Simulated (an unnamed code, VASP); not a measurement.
## Cs2CoAgF6 in two plane-wave programs

One calculation is typed for both programs; each brings its own data sets. How far apart do they land? The cell is taken from a series of runs on this material, whose earlier steps may have relaxed, scaled, displaced or heated it; both programs get it as it stands.

Calculated with the unnamed code; plane waves, with VASP 6.6.1 beside it; HSE06.

## (1) Starting point

It takes space group Fm-3m (No. 225, cubic). Conventional cell: a = 8.588 Å, b = 8.588 Å, c = 8.588 Å, α = 90.00°, β = 90.00°, γ = 90.00°. Nearest to Cs lie 12 F at 3.05 Å. Co has 6 F at 1.88 Å nearest. Nearest to Ag lie 6 F at 2.41 Å. Nearest to F lie 1 Co at 1.88 Å and 1 Ag at 2.41 Å and 4 Cs at 3.05 Å. Farther neighbours and most contacts between anions are not listed.

## (2) the unnamed code: single point, HSE06

The unnamed code runs on its PAW soft_1 files.

A single point takes one fixed geometry, so differences don't come from the geometry; what else differs is listed under the comparison.

input.yaml

```yaml
crystal:
  lattice:
    - [0.0, 4.2940504911, 4.2940504911]
    - [4.2940504911, 0.0, 4.2940504911]
    - [4.2940504911, 4.2940504911, 0.0]
  atoms:
    - { symbol: Cs, position: [0.25, 0.25, 0.25] }
    - { symbol: Cs, position: [0.75, 0.75, 0.75] }
    - { symbol: Co, position: [0.0, 0.0, 0.0] }
    - { symbol: Ag, position: [0.5, 0.5, 0.5] }
    - { symbol: F, position: [0.219178621, 0.219178621, 0.780821379] }
    - { symbol: F, position: [0.219178621, 0.780821379, 0.780821379] }
    - { symbol: F, position: [0.780821379, 0.780821379, 0.219178621] }
    - { symbol: F, position: [0.219178621, 0.780821379, 0.219178621] }
    - { symbol: F, position: [0.780821379, 0.219178621, 0.780821379] }
    - { symbol: F, position: [0.780821379, 0.219178621, 0.219178621] }
kpoints:
  mp_grid: { grid: [4, 4, 4] }
  band_path:
    path:
      - [0.0, 0.0, 0.0]
      - [0.5, 0.0, 0.5]
      - [0.625, 0.25, 0.625]
      - [0.375, 0.375, 0.75]
      - [0.5, 0.5, 0.5]
      - [0.5, 0.25, 0.75]
    npoints: 1
hamiltonian:
  xc: hse06
  pseudopotentials: { kind: paw, paw: { folder: soft_1 } }
scf:
  occupations: { method: fixed }
  n_extra_bands: 7
output:
  eigenvalues: true
  write_density: true
  write_potential: true
  elf: true
  volumetric_format: npy
```

The run is started by

```sh
dft run input.yaml --threads 2 --pin off --max-ram 92160MiB --backend cuda --events-out ev --progress --plain --runs-dir out --devices 1 --max-vram 13GiB
```

Numbers of over 12 decimals in the logs are rounded to 6 here.

Log:

```text
scf.n_extra_bands = 7 over 48 filled bands (N_el = 96.0): the run solves 55 bands
GPUs: using 1 of 1 available (devices: 1).
Engine: dft, x86_64-unknown-linux-gnu
Pseudopotentials: kind: paw
Pseudopotential: Cs, paw, valence charge 9, recommended cutoff 420 eV (normal), soft_1/Cs.paw
Pseudopotential: Co, paw, valence charge 17, recommended cutoff 420 eV (normal), soft_1/Co.paw
Pseudopotential: Ag, paw, valence charge 19, recommended cutoff 420 eV (normal), soft_1/Ag.paw
Pseudopotential: F, paw, valence charge 7, recommended cutoff 420 eV (normal), soft_1/F.paw
Functional definition: HSE06
  parameter a = 0.25
  parameter omega = 0.11/bohr
  exchange = pbe_x - a*pbe_x_sr(omega) + a*exact_x_sr(omega)
  correlation = pbe_c
davidson cushion auto → on  (no smearing: the cushion is to keep the highest requested band from converging to the state above it; pin scf.eigensolver.cushion to override)
device memory: the entry about to start is reckoned to put 2.7 GiB on a device that reports 38.6 GiB free (of which the cap on the GPU budget leaves the run 13.0 GiB)
GPU FFT provider: cuFFT
GPU libraries: cuBLAS 13.8.2, cuFFT 12.4.0, cuSOLVER 12.3.4
Crystal: 10 atoms, lattice volume = 158.355 Å³
Basis set: ecut = 420 eV, 3119 PW (Γ)
Bands: 55, of which v1, the nominal top of the filled ones, is band 48 counted from 1 (47 counted from 0)
Symmetry: 48 space group operations
Space group: Fm-3m (ITA 225), of the structure as read, at distance tolerance 5.4e-5 Å
k-points: 8 of 64
Non-local potential: Cs, projectors of the file, l = 0: 3, l = 1: 2, l = 2: 2, l = 3: 2
Non-local potential: Co, projectors of the file, l = 0: 3, l = 1: 2, l = 2: 3, l = 3: 1
Non-local potential: Ag, projectors of the file, l = 0: 3, l = 1: 2, l = 2: 2, l = 3: 1
Non-local potential: F, projectors of the file, l = 0: 2, l = 1: 2, l = 2: 1
PAW form: soft (Blöchl's): semilocal exchange-correlation on the pseudo side does not see the compensation charge
PAW frozen core: Cs, regenerated for the run's functional, and the local potential with it (the file was generated under x = pbe(κ = 0.804, μ = 0.219515), c = pbe(β = 0.066725))
PAW frozen core: Co, regenerated for the run's functional, and the local potential with it (the file was generated under x = pbe(κ = 0.804, μ = 0.219515), c = pbe(β = 0.066725))
PAW frozen core: Ag, regenerated for the run's functional, and the local potential with it (the file was generated under x = pbe(κ = 0.804, μ = 0.219515), c = pbe(β = 0.066725))
PAW frozen core: F, regenerated for the run's functional, and the local potential with it (the file was generated under x = pbe(κ = 0.804, μ = 0.219515), c = pbe(β = 0.066725))
PAW one-centre angular grid: Cs, 194 points (default); XC on 96 Gauss nodes
PAW one-centre angular grid: Co, 590 points (default); XC on 64 Gauss nodes
PAW one-centre angular grid: Ag, 590 points (default); XC on 96 Gauss nodes
PAW one-centre angular grid: F, 110 points (default); XC on 64 Gauss nodes
Initial density: superposition of atomic densities (chi_scale 0.1, normalization cell, long waves kept (reshape's long-wave potential 0.01 eV rms))
Initial wavefunctions: pseudopotential atomic-orbital guess
GPU buffer pool allocated for 91125 grid points (all kernels)
GPU transforms: local potential and band sums: pruned to the plane-wave sphere, on 45×45×45
Functional: x = pbe(κ = 0.804, μ = 0.219515), c = pbe(β = 0.066725), warm-up for x = pbe(κ = 0.804, μ = 0.219515) + 0.25 (exact − pbe) at short range (hse, ω = 0.207870 Å⁻¹), c = pbe(β = 0.066725); HSE06 as pw.x's `hse` composes it (authors' and Libxc's form: `xc: wpbeh`)
SCF iter   1: F=—  HF=-28934.904198 eV  |F-HF|=—  |Δ(HF+E_count)|=         —  Δρ=3.42e-1  dr2=1.47e2  ethr=1.00e-1  ⟨swp⟩=7.4  Hψ=1426  notcnv=0
preconditioner: auto → none  [insulator: Δε(μ)=0.329 eV  Ē_g=12.188 eV  n_scr=50 (ndim 8)  ℏωp=26.4 eV  f_vac=0.001]
SCF iter   2: F=—  HF=-29040.258864 eV  |F-HF|=—  |Δ(HF+E_count)|=    1.05e2  Δρ=6.87e-1  dr2=7.27e2  ethr=1.00e-1  ⟨swp⟩=4.6  Hψ=1392  notcnv=0  defer=2  recentre
SCF iter   3: F=—  HF=-28913.740096 eV  |F-HF|=—  |Δ(HF+E_count)|=    1.27e2  Δρ=8.29e-2  dr2=1.06e1  ethr=1.00e-1  ⟨swp⟩=5.0  Hψ=1374  notcnv=0
SCF iter   4: F=—  HF=-28913.029027 eV  |F-HF|=—  |Δ(HF+E_count)|=   7.11e-1  Δρ=4.84e-2  dr2=1.53e0  ethr=1.11e-2  ⟨swp⟩=3.1  Hψ=998  notcnv=0
SCF iter   5: F=—  HF=-28913.004318 eV  |F-HF|=—  |Δ(HF+E_count)|=   2.47e-2  Δρ=2.81e-2  dr2=1.13e0  ethr=1.60e-3  ⟨swp⟩=4.0  Hψ=1265  notcnv=0
iter 6 solved again at ethr=3.61e-5 eV; its pass at ethr=1.18e-3 eV (dr2=3.47e-2 eV) is discarded
SCF iter   6: F=—  HF=-28912.877791 eV  |F-HF|=—  |Δ(HF+E_count)|=   1.27e-1  Δρ=5.87e-3  dr2=3.45e-2  ethr=3.61e-5  ⟨swp⟩=4.1  Hψ=2117  notcnv=0
SCF iter   7: F=—  HF=-28912.874971 eV  |F-HF|=—  |Δ(HF+E_count)|=   2.82e-3  Δρ=4.48e-3  dr2=2.66e-2  ethr=3.59e-5  ⟨swp⟩=3.0  Hψ=1245  notcnv=0
SCF iter   8: F=—  HF=-28912.871298 eV  |F-HF|=—  |Δ(HF+E_count)|=   3.67e-3  Δρ=4.55e-3  dr2=1.94e-2  ethr=2.77e-5  ⟨swp⟩=3.0  Hψ=1010  notcnv=0
SCF iter   9: F=—  HF=-28912.867183 eV  |F-HF|=—  |Δ(HF+E_count)|=   4.12e-3  Δρ=2.86e-3  dr2=7.93e-3  ethr=2.02e-5  ⟨swp⟩=2.5  Hψ=975  notcnv=0
[...]
SCF 1 stopped early in 10 iterations: F = -28912.865279 eV  dr2 = 6.78e-5
  greatest PAW one-centre occupation: 1.001 electrons in one spin orbital (limit 2), on the Ag atom at site 3 (counted from 0), in its partial waves of l = 0
device memory: the entry about to start is reckoned to put 3.3 GiB on a device that reports 38.1 GiB free (of which the cap on the GPU budget leaves the run 13.0 GiB)
GPU FFT provider: cuFFT
GPU libraries: cuBLAS 13.8.2, cuFFT 12.4.0, cuSOLVER 12.3.4
Initial density: handed on by an earlier stage of this run
Initial wavefunctions: those handed on with the density
GPU buffer pool allocated for 91125 grid points (all kernels)
GPU transforms: local potential and band sums: pruned to the plane-wave sphere, on 45×45×45
Functional: x = pbe(κ = 0.804, μ = 0.219515) + 0.25 (exact − pbe) at short range (hse, ω = 0.207870 Å⁻¹), c = pbe(β = 0.066725); HSE06 as pw.x's `hse` composes it (authors' and Libxc's form: `xc: wpbeh`)
Exchange kernel: α = 0.2500, screened, ω = 0.2079 Å⁻¹, Wigner–Seitz truncation, v(0) = 1046.6825 eV·Å³, q-mesh 4×4×4, nearest image of the exchange supercell L = 24.29 Å, pair-density grid 24×24×24, without the augmentation charges, whose exchange is taken in its separable form by FFT convolution over the k-point mesh (sized by the pseudopotential files, 36×36×36 at the most), smooth part of the exact exchange by density-matrix convolution in up to 5.30 GiB of GPU memory as planned if the GPU has room (build and FFT work areas not counted)
Frozen-core exchange: fock
[...]
preconditioner: auto → none  [insulator: Δε(μ)=4.293 eV  Ē_g=15.177 eV  n_scr=50 (ndim 8)  ℏωp=26.4 eV  f_vac=0.036]
[...]
SCF iter   4: F=—  HF=-28924.159114 eV  |F-HF|=—  |Δ(HF+E_count)|=   8.38e-2  Δρ=3.91e-3  dr2=2.64e-2  ethr=7.07e-7  ⟨swp⟩=5.0  Hψ=1828  notcnv=0
SCF iter   5: F=—  HF=-28924.154114 eV  |F-HF|=—  |Δ(HF+E_count)|=   5.00e-3  Δρ=4.54e-4  dr2=6.07e-4  ethr=7.07e-7  ⟨swp⟩=4.1  Hψ=1613  notcnv=0
SCF iter   6: F=—  HF=-28924.156414 eV  |F-HF|=—  |Δ(HF+E_count)|=   2.30e-3  Δρ=6.44e-4  dr2=6.41e-4  ethr=3.65e-7  ⟨swp⟩=4.0  Hψ=1361  notcnv=0
SCF iter   7: F=-28924.156272 eV  HF=-28924.156281 eV  |F-HF|=8.21e-6  |Δ(HF+E_count)|=   1.33e-4  Δρ=7.70e-5  dr2=2.01e-5  ethr=3.65e-7  ⟨swp⟩=3.0  Hψ=1043  notcnv=0
SCF 2 stopped early in 7 iterations: F = -28924.156272 eV  dr2 = 2.01e-5
  greatest PAW one-centre occupation: 1.003 electrons in one spin orbital (limit 2), on the Ag atom at site 3 (counted from 0), in its partial waves of l = 0
hybrid outer 1: dexx = +9.980e-2 eV, tail = 3.17e-4 eV
GPU FFT provider: cuFFT
GPU libraries: cuBLAS 13.8.2, cuFFT 12.4.0, cuSOLVER 12.3.4
GPU buffer pool allocated for 91125 grid points (all kernels)
GPU transforms: local potential and band sums: pruned to the plane-wave sphere, on 45×45×45
Exchange kernel: α = 0.2500, screened, ω = 0.2079 Å⁻¹, Wigner–Seitz truncation, v(0) = 1046.6825 eV·Å³, q-mesh 4×4×4, nearest image of the exchange supercell L = 24.29 Å, pair-density grid 24×24×24, without the augmentation charges, whose exchange is taken in its separable form by FFT convolution over the k-point mesh (sized by the pseudopotential files, 36×36×36 at the most), smooth part of the exact exchange by density-matrix convolution in up to 5.30 GiB of GPU memory as planned if the GPU has room (build and FFT work areas not counted)
Frozen-core exchange: fock
SCF iter   1: F=—  HF=-28924.155944 eV  |F-HF|=—  |Δ(HF+E_count)|=         —  Δρ=2.06e-4  dr2=6.10e-5  ethr=1.65e-6  ⟨swp⟩=3.1  Hψ=1050  notcnv=0
preconditioner: auto → none  [insulator: Δε(μ)=3.827 eV  Ē_g=15.004 eV  n_scr=50 (ndim 8)  ℏωp=26.4 eV  f_vac=0.045]
iter 2 solved again at ethr=1.23e-9 eV; its pass at ethr=5.77e-8 eV (dr2=1.18e-6 eV) is discarded
SCF iter   2: F=—  HF=-28924.155938 eV  |F-HF|=—  |Δ(HF+E_count)|=   6.36e-6  Δρ=4.23e-5  dr2=1.57e-6  ethr=1.23e-9  ⟨swp⟩=4.2  Hψ=2395  notcnv=0
SCF iter   3: F=—  HF=-28924.155941 eV  |F-HF|=—  |Δ(HF+E_count)|=   2.80e-6  Δρ=1.72e-5  dr2=3.46e-7  ethr=1.13e-9  ⟨swp⟩=5.1  Hψ=1382  notcnv=0
SCF iter   4: F=—  HF=-28924.155941 eV  |F-HF|=—  |Δ(HF+E_count)|=   2.94e-8  Δρ=1.78e-5  dr2=5.09e-7  ethr=2.93e-10  ⟨swp⟩=4.0  Hψ=1347  notcnv=0
SCF iter   5: F=-28924.155940 eV  HF=-28924.155940 eV  |F-HF|=3.89e-10  |Δ(HF+E_count)|=   8.75e-8  Δρ=1.17e-6  dr2=4.91e-9  ethr=2.93e-10  ⟨swp⟩=4.0  Hψ=1057  notcnv=0
SCF 3 converged in 5 iterations: F = -28924.155940 eV  dr2 = 4.91e-9
hybrid outer 2: dexx = +3.730e-6 eV, tail = 2.14e-7 eV, Δε = 9.27e-3 eV (about 2.87e-4 eV left of the loop's levels)
device memory: the entry about to start is reckoned to put 1.4 GiB on a device that reports 48.6 GiB free (of which the cap on the GPU budget leaves the run 13.0 GiB)
NSCF: frozen V_eff on 6 k-points
hybrid SCF converged: 2 outer / 12 inner (+10 warm-up), last move |dexx| = 3.73e-6 eV, tail = 2.14e-7 eV
Stability not checked: this state was not tested for a lower state beside it, because the functional holds exact exchange (a hybrid, or Hartree-Fock), whose exchange loop this test does not read (fock_operator; see scf.lower_state_search)
Free energy (F): -28924.155941 eV
Frozen-core exchange: fock
Harris-Foulkes:  -28924.155941 eV  (|F-HF|=3.89e-10)
Internal energy: -28924.155941 eV  (E = F + TS)
E sigma→0 (E₀):  -28924.155941 eV
Fermi energy:    4.774294 eV
--- Per-component energies (eV) ---
  E_band       = -1185.282454
  E_kinetic    = 2246.484145
  E_local      = -11965.858543  (includes V_loc(G=0)·N_el)
  E_nonlocal   = 1027.329391
  E_hartree    = 5219.652084
  E_xc         = -859.480239
  E_vxc        = -945.567251  (∫ρ·V_xc dr)
  E_exx        = -357.824671  (= α·E_x^exact, valence–valence)
  E_paw        = -16745.586801  (= ΣΔE_a)
  E_vpaw       = -1271.334148  (= ΣTr[D̂ρ^β])
  E_aug_tail   = 0.004574  (compensation charges beyond the density's cutoff)
  E_ewald      = -7487.589928
  E_core_change = -1.285955  (= ΣΔE_core)
  E_smearing   = -0.000000  (= −TS)
  E_closure    = -0.000000  (closes the sum)
  Σ components = -28924.155941   (vs F -28924.155941, Δ=3.64e-12)
--- Band table (eV; the first three rows and the last of 8) ---
  k-point 0: bands = [... 44 lower, 4.2527, 4.2527, 4.3101, 4.3101, 9.4936, 9.4936, 10.8132, 13.6558, ... 3 higher]
  k-point 1: bands = [... 44 lower, 4.1472, 4.1472, 4.5509, 4.5509, 9.3118, 9.3118, 11.3713, 14.0805, ... 3 higher]
  k-point 2: bands = [... 44 lower, 3.8846, 3.8846, 4.7743, 4.7743, 9.1340, 9.1340, 11.8876, 14.6086, ... 3 higher]
  k-point 7: bands = [... 44 lower, 4.0163, 4.0163, 4.3621, 4.6088, 8.8195, 9.2587, 12.5480, 14.7116, ... 3 higher]
```

It took 43 s on 1 × NVIDIA H100 80GB HBM3 (shared by up to 6 runs) with 2 threads of AMD EPYC 7R13 (Zen 3), shared host; peak memory 1.5 GiB.

In the SCF lines HF is the Harris–Foulkes energy and dr2 the Hartree energy of the density residual, in eV; the loop may stop once dr2 is under the threshold and the program's other checks hold. Hψ counts applications of the Hamiltonian.

[end of part 1 of 2]

[Lines on the potential files, build, host, timing and source positions are cut from VASP's logs without a mark.]

[Logs are printed without paths, hosts, clocks, repeated set-up lines and the standing remarks that a program may print on its own settings, such as how far it seeks lower states.]

[Hosts, paths, dates, database ids (printed as entryN), source tags and the programs' standing remarks are cut or masked in the printed files.]

[VASP runs that did not converge can be left out without a line of their own.]
